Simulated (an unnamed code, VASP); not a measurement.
# Cross-check of AlN between VASP and the unnamed code, part 2 of 2

Wanted: the spread between two codes on one cell, functional and k mesh. The cell is taken from a series of runs on this material, whose earlier steps may have relaxed, scaled, displaced or heated it; both programs get it as it stands.

VASP 6.6.1 and the unnamed code.

So far: The structure; VASP: zone-centre phonons, PBE.

## 3. The unnamed code: zone-centre phonons, PBE

Level of this step: the unnamed code beside VASP: Kohn-Sham DFT, plane waves, PBE (unnamed code).

The unnamed code runs on its PAW soft_1 files.

The same cell, functional and mesh now go to the unnamed code, which takes its cutoff from its data sets.

The input, input.yaml:

```yaml
crystal:
  lattice:
    - [0.0, 2.113207896, 2.286107309]
    - [2.113207896, 0.0, 2.286107309]
    - [2.113207896, 2.113207896, 0.0]
  atoms:
    - { symbol: "N", position: [0.25, 0.25, 0.25] }
    - { symbol: Al, position: [0.0, 0.0, 0.0] }
kpoints:
  mp_grid: { grid: [12, 12, 12] }
hamiltonian:
  xc: pbe
  pseudopotentials: { kind: paw, paw: { folder: soft_1 } }
scf:
  occupations: { method: fixed }
output:
  eigenvalues: true
phonons:
  method: dfpt
  dielectric: true
  rigid_motions: translations
```

Launch:

```bash
dft run input.yaml --threads 4 --pin off --max-ram 10240MiB --backend cpu --events-out ev --progress --plain --runs-dir out
```

Numbers of over 12 decimals in the logs are rounded to 6 here.

Output:

```text
Engine: dft, aarch64-unknown-linux-gnu
Pseudopotentials: kind: paw
Pseudopotential: N, paw, valence charge 5, recommended cutoff 420 eV (normal), soft_1/N.paw
Pseudopotential: Al, paw, valence charge 3, recommended cutoff 420 eV (normal), soft_1/Al.paw
Functional definition: PBE
  parameter kappa = 0.804
  parameter beta = 0.066725
  exchange = pbe_x(kappa = kappa, mu = beta*pi^2/3)
  correlation = pbe_c(beta = beta)
Crystal: 2 atoms, lattice volume = 20.418 Å³
Basis set: ecut = 420 eV, 379 PW (Γ), exchange–correlation on 48×48×48 points (8 copies of the dense FFT grid, shifted against one another)
Bands: 8, of which v1, the nominal top of the filled ones, is band 4 counted from 1 (3 counted from 0)
Symmetry: 8 space group operations
k-points: 868 of 1728 (irreducible under 1 space group operation, time reversal used)
Non-local potential: N, projectors of the file, l = 0: 2, l = 1: 2, l = 2: 1
Non-local potential: Al, projectors of the file, l = 0: 2, l = 1: 2, l = 2: 1
PAW form: soft (Blöchl's): semilocal exchange-correlation on the pseudo side does not see the compensation charge
PAW one-centre angular grid: N, 110 points (default); XC on 64 Gauss nodes
PAW one-centre angular grid: Al, 110 points (default); XC on 64 Gauss nodes
Initial density: superposition of atomic densities (chi_scale 0.1, normalization cell, long waves kept (reshape's long-wave potential 0.00 eV rms))
Initial wavefunctions: pseudopotential atomic-orbital guess
Functional: x = pbe(κ = 0.804, μ = 0.219515), c = pbe(β = 0.066725)
SCF iter   1: F=—  HF=-925.638886 eV  |F-HF|=—  |Δ(HF+E_count)|=         —  Δρ=1.42e-1  dr2=5.00e0  ethr=3.10e-3  ⟨swp⟩=4.0  Hψ=44740  notcnv=0  defer=158
preconditioner: auto → none  [insulator: Δε(μ)=5.428 eV  Ē_g=16.748 eV  n_scr=0 (ndim 8)  ℏωp=23.2 eV  f_vac=0.000  ε∞_Penn≈2.9]
SCF iter   2: F=—  HF=-924.363320 eV  |F-HF|=—  |Δ(HF+E_count)|=    1.28e0  Δρ=7.74e-2  dr2=7.23e-1  ethr=3.10e-3  ⟨swp⟩=2.7  Hψ=21575  notcnv=0  defer=1310
SCF iter   3: F=—  HF=-924.158681 eV  |F-HF|=—  |Δ(HF+E_count)|=   2.05e-1  Δρ=2.35e-2  dr2=5.62e-2  ethr=3.10e-3  ⟨swp⟩=2.4  Hψ=15350  notcnv=0  defer=1589
SCF iter   4: F=—  HF=-924.151212 eV  |F-HF|=—  |Δ(HF+E_count)|=   7.47e-3  Δρ=1.22e-3  dr2=1.42e-4  ethr=7.02e-4  ⟨swp⟩=2.0  Hψ=9730  notcnv=0  defer=1734
SCF iter   5: F=—  HF=-924.151169 eV  |F-HF|=—  |Δ(HF+E_count)|=   4.31e-5  Δρ=3.89e-4  dr2=7.69e-6  ethr=1.78e-6  ⟨swp⟩=2.6  Hψ=10790  notcnv=0  defer=1732
SCF iter   6: F=—  HF=-924.151171 eV  |F-HF|=—  |Δ(HF+E_count)|=   2.19e-6  Δρ=3.01e-5  dr2=1.08e-7  ethr=9.62e-8  ⟨swp⟩=2.0  Hψ=10164  notcnv=0  defer=72
SCF iter   7: F=—  HF=-924.151171 eV  |F-HF|=—  |Δ(HF+E_count)|=   3.50e-7  Δρ=4.33e-6  dr2=2.18e-9  ethr=1.36e-9  ⟨swp⟩=2.1  Hψ=10476  notcnv=0  defer=40
SCF iter   8: F=-924.151171 eV  HF=-924.151171 eV  |F-HF|=2.50e-12  |Δ(HF+E_count)|=   3.57e-9  Δρ=2.23e-7  dr2=6.78e-12  ethr=1.25e-12  ⟨swp⟩=6.9  Hψ=38288  notcnv=0
SCF 1 converged in 8 iterations: F = -924.151171 eV  dr2 = 6.78e-12
  greatest PAW one-centre occupation: 0.791 electrons in one spin orbital (limit 2), on the N atom at site 0 (counted from 0), in its partial waves of l = 0
NSCF: frozen V_eff on 3 k-points
DFPT response loops at Γ: preconditioner auto → none (the input reference at scf.mixing.eps_inf says where Resta's filter doesn't serve); β = 0.50; Broyden in place of MSR1
SCF converged after 8 iterations
Free energy (F): -924.151171 eV
Harris-Foulkes:  -924.151171 eV  (|F-HF|=2.50e-12)
Internal energy: -924.151171 eV  (E = F + TS)
E sigma→0 (E₀):  -924.151171 eV
Fermi energy:    7.362267 eV
--- Per-component energies (eV) ---
  E_band       = 16.905843
  E_kinetic    = 157.507619
  E_local      = -206.719700  (includes V_loc(G=0)·N_el)
  E_nonlocal   = 44.807506
  E_hartree    = 76.436189
  E_xc         = -99.300849
  E_vxc        = -107.307045  (∫ρ·V_xc dr)
  E_paw        = -598.027828  (= ΣΔE_a)
  E_vpaw       = -24.255761  (= ΣTr[D̂ρ^β])
  E_aug_tail   = 0.000877  (compensation charges beyond the density's cutoff)
  E_ewald      = -298.854986
  E_smearing   = -0.000000  (= −TS)
  E_closure    = 0.000000  (closes the sum)
  Σ components = -924.151171   (vs F -924.151171, Δ=0.00e0)
--- Band table (eV; the first three rows and the last of 868) ---
  k-point 0: bands = ["-7.8908", "6.9470", "7.3335", "7.3335", "11.5254", "19.9698", "19.9698", "20.0117"]
  k-point 1: bands = ["-7.7862", "6.5619", "7.0713", "7.3130", "12.0120", "19.5471", "20.1040", "20.1494"]
  k-point 2: bands = ["-7.4828", "5.3329", "6.8815", "7.2594", "12.9502", "18.7174", "20.0345", "20.3563"]
  k-point 867: bands = ["-5.7776", "1.2679", "6.3538", "7.0697", "14.4602", "17.1939", "18.1329", "19.2208"]
--- Phonons (Γ-DFPT): 4 representative perturbations + reference, on 868 of 1728 k-points (Σ response iterations 12) ---
  k mesh reduced under 1 symmetry operation, with k and −k counted as one. Each operation leaves every solved perturbation unchanged. A smaller set is not considered because the run solves the response to a homogeneous field
  ASR residual: 1.067e-4 → 0.000e0 eV/Å²; symmetrization residual: 7.340e-7 eV/Å²
  ASR residual per site (eV/Å²): 1.07e-4 5.16e-5
  Γ frequencies (cm⁻¹): 0.00 0.00 0.00 656.65 656.65 696.35
  ε∞ (high-frequency dielectric tensor):
        4.581700     0.000000     0.000000
        0.000000     4.581700     0.000000
        0.000000    -0.000000     4.568934
  ε⁰ (static dielectric tensor: ions relaxed, cell fixed):
        8.482331     0.000000     0.000000
        0.000000     8.482331     0.000000
        0.000000     0.000000     8.200962
  ε⁰ − ε∞ (ionic part):
        3.900631    -0.000000     0.000000
       -0.000000     3.900631     0.000000
        0.000000     0.000000     3.632028
  softest optical mode at Γ: 656.65 cm⁻¹; the repairs (sum rule, projections) moved no ω² at Γ by more than (1.47 cm⁻¹)²
  Born effective charges Z* (e; rows j = field, columns β = displacement):
    site 0:
        -2.53669    0.00000   -0.00000
        -0.00000   -2.53669   -0.00000
        -0.00000   -0.00000   -2.59582
    site 1:
         2.53669   -0.00000    0.00000
         0.00000    2.53669    0.00000
         0.00000    0.00000    2.59582
  Z* charge neutrality: 8.184e-6 e pre-enforcement
  k-mesh period / interband length: 35.9 Å / 1.74 Å = 20.57 at k = (0.0000, 0.0000, 0.0000), direct gap 4.192 eV — 14 or more, which is no proof of convergence
  optical modes at Γ without the LO–TO term, one row a degenerate level:
      ω (cm⁻¹)  modes    IR ((D/Å)²/amu)
        656.65      2            32.2016
        696.35      1            16.8601
  optical modes at Γ + LO–TO along q̂ = [1.0000, 0.0000, 0.0000]:
      ω (cm⁻¹)  modes    IR ((D/Å)²/amu)
        656.65      1            16.1008
        696.35      1            16.8601
        893.46      1            16.1008
  optical modes at Γ + LO–TO along q̂ = [0.0000, 1.0000, 0.0000]:
      ω (cm⁻¹)  modes    IR ((D/Å)²/amu)
        656.65      1            16.1008
        696.35      1            16.8601
        893.46      1            16.1008
  optical modes at Γ + LO–TO along q̂ = [0.0000, 0.0000, 1.0000]:
      ω (cm⁻¹)  modes    IR ((D/Å)²/amu)
        656.65      2            32.2016
        932.94      1            16.8601
```

Elapsed: 17 s, on 4 threads of Arm Neoverse V2, shared host; peak memory 0.74 GiB.

## 4. Differences

Known differences besides the potentials themselves: fixed occupations in the unnamed code, narrow Gaussian smearing in VASP; the cutoff is 420 eV in the unnamed code and 600 eV in VASP. Total energies have different zeros and are not compared.

The two programs side by side:

| quantity | unnamed code | VASP | difference |
| --- | --- | --- | --- |
| ε∞ xx | 4.58 | 4.58 | +0.07 % |
| ε∞ yy | 4.58 | 4.58 | +0.07 % |
| ε∞ zz | 4.57 | 4.56 | +0.11 % |
| Born charge of N1 (mean of the diagonal) (e) | -2.56 | -2.54 | -0.01 |
| Born charge of Al2 (mean of the diagonal) (e) | 2.56 | 2.54 | +0.01 |
| optical mode 1 to 2 (cm⁻¹) | 656.6 | 657.7 | -0.16 % |
| optical mode 3 (cm⁻¹) | 696.4 | 697.3 | -0.14 % |

Modes are paired by rising frequency, not by their patterns, so a pair may set unlike modes beside each other; they are those without the splitting of longitudinal modes.

## 5. Summary of results

| Property | Result |
| --- | --- |
| r.m.s. difference of the optical zone-centre modes, each program's sorted by frequency (zone-centre phonons, PBE) | 1.0 cm⁻¹ |

The r.m.s. difference of the optical zone-centre modes, each program's sorted by frequency is 1.0 cm⁻¹ (zone-centre phonons, PBE). How closely two codes agree says nothing of how well the functional describes the real material.

[Lines on the potential files, build, host, timing and source positions are cut from VASP's logs without a mark.]

[Logs are printed without paths, hosts, clocks, repeated set-up lines and the standing remarks that a program may print on its own settings, such as how far it seeks lower states.]

[Hosts, paths, dates, database ids (printed as entryN), source tags and the programs' standing remarks are cut or masked in the printed files.]

[VASP runs that did not converge can be left out without a line of their own.]
